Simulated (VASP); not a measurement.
# Sr2H3I (P-3m1) in VASP: single point with PBEsol

Aim: the single point of Sr2H3I with PBEsol.

Program: VASP 6.6.1. These are calculated values, not measurements. Logs are shortened: lines on timing, memory, paths and dates and some standing lists are left out, and cuts for length are marked.

## 1. The cell of the first run

Symmetry: P-3m1, No. 164, trigonal system. The conventional cell has a = 4.243 Å, b = 4.243 Å, c = 7.683 Å, α = 90.00°, β = 90.00°, γ = 120.00°. Within 3.3 Å of Sr (site symmetry 3m) lie 7 H at 2.47 to 2.81 Å. H (site symmetry -3m) has 6 H at 2.68 Å and 6 Sr at 2.81 Å within 3.5 Å. Within 3.3 Å of H (site symmetry 3m) lie 4 Sr at 2.47 Å and 6 H at 2.68 to 3.29 Å. Within 4.6 Å of I (site symmetry -3m) lie 6 Sr at 3.48 Å and 8 H at 3.68 to 3.84 Å and 6 I at 4.24 Å.

## 2. Single point, PBEsol

The input, INCAR:

```
  PREC = Accurate
  ENCUT = 520
  EDIFF = 1E-6
  ISMEAR = 0
  SIGMA = 0.1
  LREAL = Auto
  LASPH = T
  NELM = 80
  ALGO = Normal
  ISIF = 2
  LWAVE = F
  LCHARG = F
  GGA = PS
  NBANDS = 60
  ISYM = 0
```

The input, KPOINTS:

```
Automatic mesh
0
Gamma
  2 2 2
  0.5 0.5 0.5
```

The input, POSCAR:

```
Sr2H3I
1.0
    6.3640931506     -3.6743108937      0.0000000000
    0.0000000001      7.3486217874      0.0000000000
    0.0000000000      0.0000000000      7.6827474300
Sr H I
6 9 3
Direct
    0.3333333333      0.3333333333      0.6786552900
    0.0000000000      0.6666666667      0.6786552900
    0.6666666667      1.0000000000      0.6786552900
    0.0000000000      0.3333333333      0.3213447100
    0.6666666667      0.6666666667      0.3213447100
    0.3333333333      1.0000000000      0.3213447100
    0.0000000000      0.0000000000      0.5000000000
    0.6666666667      0.3333333333      0.5000000000
    0.3333333333      0.6666666667      0.5000000000
    0.3333333333      0.3333333333      0.3572515000
    0.0000000000      0.6666666667      0.3572515000
    0.6666666667      1.0000000000      0.3572515000
    0.0000000000      0.3333333333      0.6427485000
    0.6666666667      0.6666666667      0.6427485000
    0.3333333333      1.0000000000      0.6427485000
    0.0000000000      0.0000000000      0.0000000000
    0.6666666667      0.3333333333      0.0000000000
    0.3333333333      0.6666666667      0.0000000000
```

Potentials or basis: VASP PAW PBE potentials, release 64 (Sr_sv, H, I).

Run with:

```console
$ cat potpaw_PBE.64/Sr_sv/POTCAR potpaw_PBE.64/H/POTCAR potpaw_PBE.64/I/POTCAR > POTCAR
$ mpirun -np 1 vasp_std > vasp.out
```

OUTCAR:

```text
PREC = Accurate
   ENCUT = 520
   EDIFF = 1E-6
   ISMEAR = 0
   LREAL = Auto
   LASPH = T
   NELM = 80
   ISIF = 2
   GGA = PS
   ISYM = 0

 ion  position               nearest neighbor table
   1  0.333  0.333  0.679-  13 2.47  15 2.47  14 2.47  10 2.47   7 2.81   8 2.81   9 2.81  16 3.48
                            17 3.48  18 3.48   4 3.68   6 3.68   5 3.68   3 4.24   2 4.24   3 4.24
   2  0.000  0.667  0.679-  14 2.47  15 2.47  13 2.47  11 2.47   9 2.81   7 2.81   8 2.81  18 3.48
                            16 3.48  17 3.48   5 3.68   6 3.68   4 3.68   3 4.24   1 4.24   1 4.24
   3  0.667  0.000  0.679-  14 2.47  13 2.47  15 2.47  12 2.47   7 2.81   8 2.81   9 2.81  16 3.48
                            17 3.48  18 3.48   5 3.68   4 3.68   6 3.68   2 4.24   1 4.24   1 4.24
   4  0.000  0.333  0.321-  10 2.47  12 2.47  11 2.47  13 2.47   8 2.81   7 2.81   9 2.81  17 3.48
                            16 3.48  18 3.48   1 3.68   3 3.68   2 3.68   6 4.24   5 4.24   5 4.24
   5  0.667  0.667  0.321-  11 2.47  12 2.47  10 2.47  14 2.47   7 2.81   9 2.81   8 2.81  16 3.48
                            18 3.48  17 3.48   2 3.68   3 3.68   1 3.68   6 4.24   4 4.24   4 4.24
   6  0.333  0.000  0.321-  10 2.47  11 2.47  12 2.47  15 2.47   7 2.81   9 2.81   8 2.81  16 3.48
                            18 3.48  17 3.48   1 3.68   2 3.68   3 3.68   4 4.24   5 4.24   5 4.24
   7  0.000  0.000  0.500-   3 2.81   6 2.81   4 2.81   2 2.81   5 2.81   1 2.81
   8  0.667  0.333  0.500-   4 2.81   3 2.81   2 2.81   6 2.81   1 2.81   5 2.81
   9  0.333  0.667  0.500-   2 2.81   6 2.81   4 2.81   3 2.81   5 2.81   1 2.81
  10  0.333  0.333  0.357-   4 2.47   6 2.47   5 2.47   1 2.47
  11  0.000  0.667  0.357-   5 2.47   6 2.47   4 2.47   2 2.47
  12  0.667  0.000  0.357-   5 2.47   4 2.47   6 2.47   3 2.47
  13  0.000  0.333  0.643-   1 2.47   3 2.47   2 2.47   4 2.47
  14  0.667  0.667  0.643-   2 2.47   3 2.47   1 2.47   5 2.47
  15  0.333  0.000  0.643-   1 2.47   2 2.47   3 2.47   6 2.47
  16  0.000  0.000  0.000-   3 3.48   6 3.48   4 3.48   2 3.48   5 3.48   1 3.48
  17  0.667  0.333  0.000-   4 3.48   3 3.48   2 3.48   6 3.48   1 3.48   5 3.48
  18  0.333  0.667  0.000-   2 3.48   6 3.48   4 3.48   3 3.48   5 3.48   1 3.48

IMPORTANT INFORMATION: All symmetrisations will be switched off!
NOSYMM: (Re-)initialisation of all symmetry stuff for point group C_1.

----------------------------------------------------------------------------------------

                                     Primitive cell

  volume of cell :     359.3015

  direct lattice vectors                    reciprocal lattice vectors
     6.364093151 -3.674310894  0.000000000     0.157131578 -0.000000000  0.000000000
     0.000000000  7.348621787  0.000000000     0.078565789  0.136079938  0.000000000
     0.000000000  0.000000000  7.682747430     0.000000000  0.000000000  0.130161769

  length of vectors
     7.348621787  7.348621787  7.682747430     0.157131578  0.157131578  0.130161769

  position of ions in fractional coordinates (direct lattice)
     0.333333333  0.333333333  0.678655290
     1.000000000  0.666666667  0.678655290
     0.666666667  1.000000000  0.678655290
     1.000000000  0.333333333  0.321344710
     0.666666667  0.666666667  0.321344710
     0.333333333  1.000000000  0.321344710
[... 10 lines left out ...]
     0.666666667  0.333333333  0.000000000
     0.333333333  0.666666667  0.000000000

  ion indices of the primitive-cell ions
   primitive index   ion index
                 1           1
                 2           2
                 3           3
                 4           4
                 5           5
                 6           6
[... 10 lines left out ...]
                17          17
                18          18

----------------------------------------------------------------------------------------

 KPOINTS: Automatic mesh

Automatic generation of k-mesh.
 Grid dimensions read from file:
 generate k-points for:    2    2    2

 Generating k-lattice:

  Cartesian coordinates                     Fractional coordinates (reciprocal lattice)
     0.078565789 -0.000000000  0.000000000     0.500000000 -0.000000000  0.000000000
     0.039282895  0.068039969  0.000000000    -0.000000000  0.500000000  0.000000000
     0.000000000  0.000000000  0.065080885     0.000000000  0.000000000  0.500000000

  Length of vectors
     0.078565789  0.078565789  0.065080885

  Shift w.r.t. Gamma in fractional coordinates (k-lattice)
     0.500000000  0.500000000  0.500000000

 Subroutine IBZKPT returns following result:
 ===========================================

 Found     12 irreducible k-points:

 Following reciprocal coordinates:
            Coordinates               Weight
  0.250000  0.250000  0.250000      2.000000
 -0.250000  0.500000  0.250000      2.000000
  0.500000  0.250000  0.250000      2.000000
 -0.250000 -0.250000  0.250000      2.000000
  0.250000  0.500000  0.250000      2.000000
  0.500000 -0.250000  0.250000      2.000000
 -0.250000  0.250000  0.250000      2.000000
 -0.250000  0.000000  0.250000      2.000000
  0.000000 -0.250000  0.250000      2.000000
  0.250000 -0.250000  0.250000      2.000000
  0.250000 -0.000000  0.250000      2.000000
 -0.000000  0.250000  0.250000      2.000000
   k-points           NKPTS =     12   k-points in BZ     NKDIM =     12   number of bands    NBANDS=     60
   number of dos      NEDOS =    301   number of ions     NIONS =     18
   total plane-waves  NPLWV = 188160
   dimension x,y,z NGX =    56 NGY =   56 NGZ =   60
   dimension x,y,z NGXF=   112 NGYF=  112 NGZF=  120
   ions per type =               6   9   3
   NGX,Y,Z   is equivalent  to a cutoff of  12.67, 12.67, 12.98 a.u.
   NGXF,Y,Z  is equivalent  to a cutoff of  25.34, 25.34, 25.97 a.u.
 SYSTEM =  unknown system
   PREC   = accura    normal or accurate (medium, high low for compatibility)
   ISTART =      0    job   : 0-new  1-cont  2-samecut
   ICHARG =      2    charge: 1-file 2-atom 10-const
   ISPIN  =      1    spin polarized calculation?
   LNONCOLLINEAR =      F non collinear calculations
   LSORBIT =      F    spin-orbit coupling
   LASPH  =      T    aspherical Exc in radial PAW
   ENCUT  =  520.0 eV  38.22 Ry    6.18 a.u.  13.66 13.66 14.28*2*pi/ulx,y,z
   NELM   =     80;   NELMIN=  2; NELMDL= -5     # of ELM steps
   EDIFF  = 0.1E-05   stopping-criterion for ELM
   LREAL  =      T    real-space projection
   EDIFFG = 0.1E-04   stopping-criterion for IOM
   NSW    =      0    number of steps for IOM
   IBRION =     -1    ionic relax: 0-MD 1-quasi-New 2-CG
   NFREE  =      0    steps in history (QN), initial steepest desc. (CG)
   ISIF   =      2    stress and relaxation
   ISYM   =      0    0-nonsym 1-usesym 2-fastsym
   POTIM  = 0.5000    time-step for ionic-motion
   TEBEG  =    0.0;   TEEND  =   0.0 temperature during run
   PSTRESS=    0.0 pullay stress
   NELECT =      90.0000    total number of electrons
   NUPDOWN=      -1.0000    fix difference up-down
   EMIN   =  10.00;   EMAX   =-10.00  energy-range for DOS
   EFERMI =   0.00;   METHOD = LEGACY
   ISMEAR =     0;   SIGMA  =   0.10  broadening in eV -4-tet -1-fermi 0-gaus
   EFERMI_NEDOS =   21; number of points for ismear=-14 and -15
   IALGO  =     38    algorithm
   IMIX   =      4    mixing-type and parameters
     AMIX     =   0.40;   BMIX     =  1.00
     AMIX_MAG =   1.60;   BMIX_MAG =  1.00
  volume/ion in A,a.u.               =      19.96       134.70
  Fermi-wavevector in a.u.,A,eV,Ry     =   1.031975  1.950151 14.489840  1.064973
  Thomas-Fermi vector in A             =   2.166150
   LORBIT       =      0    0 simple, 1 ext, 2 COOP (PROOUT), +10 PAW based schemes
   GGA     = PS    functional components
   LHFCALC =     F    Hartree Fock is set to
   AEXX    =    0.0000 exact exchange contribution
   IVDW    =     0    specifies the selected vdW correction
   LEPSILON=     F    determine dielectric tensor
   LRPA    =     F    only Hartree local field effects (RPA)
 non-spin polarized calculation
 Gauss-broadening in eV      SIGMA  =   0.10
  energy-cutoff  :      520.00
  volume of cell :      359.30
 maximum number of plane-waves:      9681
 NGX is ok and might be reduce to    56
   NGX = 27   NGY = 27   NGZ = 29

 number of electron      90.0000003 magnetization

 Free energy of the ion-electron system (eV)
  ---------------------------------------------------
  ext. energy  EPLUGINS =         0.00000000
  ---------------------------------------------------
  free energy    TOTEN  =       -61.89545720 eV

  energy without entropy =      -61.89545720  energy(sigma->0) =      -61.89545720

 E-fermi :   2.9118     XC(G=0):  -8.9048

 val. band max:        2.3810030805   @ k =  -0.0000   0.2500   0.2500
 cond. band min:       5.3091686200   @ k =   0.2500  -0.2500   0.2500
 fundamental gap:      2.9281655395
 Fermi energy:         2.9117816583

 k-point     1 :       0.2500    0.2500    0.2500
  band No.  band energies     occupation
      1     -32.0701      2.00000
      2     -32.0585      2.00000
      3     -32.0585      2.00000
      4     -32.0349      2.00000
      5     -32.0348      2.00000
      6     -32.0326      2.00000
[... 49 lines left out ...]
     56       6.8042      0.00000
     57       7.0269      0.00000

 k-point     2 :      -0.2500    0.5000    0.2500
  band No.  band energies     occupation
      1     -32.0701      2.00000
      2     -32.0585      2.00000
      3     -32.0585      2.00000
      4     -32.0349      2.00000
      5     -32.0348      2.00000
      6     -32.0326      2.00000
[... 49 lines left out ...]
     56       6.4985      0.00000
     57       6.4985      0.00000

 k-point     3 :       0.5000    0.2500    0.2500
  band No.  band energies     occupation
      1     -32.0701      2.00000
      2     -32.0585      2.00000
      3     -32.0585      2.00000
      4     -32.0349      2.00000
      5     -32.0349      2.00000
      6     -32.0326      2.00000
[... 473 lines left out ...]
  band No.  band energies     occupation
      1     -32.0781      2.00000
      2     -32.0535      2.00000
      3     -32.0505      2.00000
      4     -32.0383      2.00000
      5     -32.0368      2.00000
      6     -32.0322      2.00000
[... 49 lines left out ...]
     56       6.4547      0.00000
     57       6.8936      0.00000

 k-point    12 :      -0.0000    0.2500    0.2500
  band No.  band energies     occupation
      1     -32.0781      2.00000
      2     -32.0535      2.00000
      3     -32.0505      2.00000
      4     -32.0383      2.00000
      5     -32.0368      2.00000
      6     -32.0322      2.00000
[... 49 lines left out ...]
     56       6.4547      0.00000
     57       6.8936      0.00000
 [bands above 57 left out]

------------------------ aborting loop because EDIFF is reached ----------------------------------------

  FORCE on cell =-STRESS in cart. coord.  units (eV):
  Direction    XX          YY          ZZ          XY          YZ          ZX
  --------------------------------------------------------------------------------------
  -------------------------------------------------------------------------------------
  Total       -3.7233504     -3.7233613     -3.9035263      0.0000038      0.0000011     -0.0000019
  in kB      -16.6029595    -16.6030080    -17.4063900      0.0000168      0.0000050     -0.0000086
  external PRESSURE =     -16.8707858 kB  Pullay stress =       0.0000000 kB

 VOLUME and BASIS-vectors are now :
 -----------------------------------------------------------------------------
  energy-cutoff  :      520.00
  volume of cell :      359.30
      direct lattice vectors                 reciprocal lattice vectors
     6.364093151 -3.674310894  0.000000000     0.157131578 -0.000000000  0.000000000
     0.000000000  7.348621787  0.000000000     0.078565789  0.136079938  0.000000000
     0.000000000  0.000000000  7.682747430     0.000000000  0.000000000  0.130161769

 POSITION                                       TOTAL-FORCE (eV/Angst)
 -----------------------------------------------------------------------------------
      2.12136      1.22477      5.21394         0.000800      0.000461      0.005575
      0.00000      4.89908      5.21394         0.000001     -0.000925      0.005587
      4.24273     -2.44954      5.21394        -0.000798      0.000462      0.005574
      0.00000      2.44954      2.46881         0.000001      0.000925     -0.005579
      4.24273      2.44954      2.46881        -0.000802     -0.000461     -0.005570
      2.12136     -1.22477      2.46881         0.000799     -0.000463     -0.005582
[... 10 lines left out ...]
      4.24273     -0.00000      0.00000         0.000000      0.000001     -0.000000
      2.12136      3.67431      0.00000        -0.000000     -0.000001     -0.000001
 -----------------------------------------------------------------------------------
    total drift:                                0.000001     -0.000002      0.000008

  FREE ENERGIE OF THE ION-ELECTRON SYSTEM (eV)
  ---------------------------------------------------
  free  energy   TOTEN  =       -61.8954571958 eV

  energy  without entropy=      -61.8954571958  energy(sigma->0) =      -61.89545720
```

Run time: 8 min. Hardware: 1 thread of Intel Xeon Platinum 8488C (Sapphire Rapids), shared host; peak memory 0.51 GiB.

Results:

- Free energy: -61.8955 eV
- Pressure: -1.7 GPa
- Largest force: 0.023 eV/Å
- Band gap on the k mesh: 2.93 eV

Forces in eV/Å, atoms in the order of the input:
```
Sr   0.001  0.000  0.006
Sr   0.000 -0.001  0.006
Sr  -0.001  0.000  0.006
Sr   0.000  0.001 -0.006
Sr  -0.001  0.000 -0.006
Sr   0.001  0.000 -0.006
H    0.000  0.000  0.000
H    0.000  0.000  0.000
H    0.000  0.000  0.000
H    0.000  0.000  0.023
H    0.000  0.000  0.023
H    0.000  0.000  0.023
H    0.000  0.000 -0.023
H    0.000  0.000 -0.023
H    0.000  0.000 -0.023
I    0.000  0.000  0.000
I    0.000  0.000  0.000
I    0.000  0.000  0.000
```

Levels at points of the mesh, in eV from the valence-band top:
```tsv
k point	band 43	band 44	band 45	band 46	band 47	band 48
(0.25, 0.25, 0.25)	-1.59	-1.59	-0.79	3.18	3.20	3.20
```

Caveat: the PAW data sets were made with another functional, which shifts forces and pressure a little; spin-orbit coupling is left out, which moves the levels of the heavy elements; a shifted mesh leaves out Γ, where band edges can lie. A k mesh can miss the band edges.
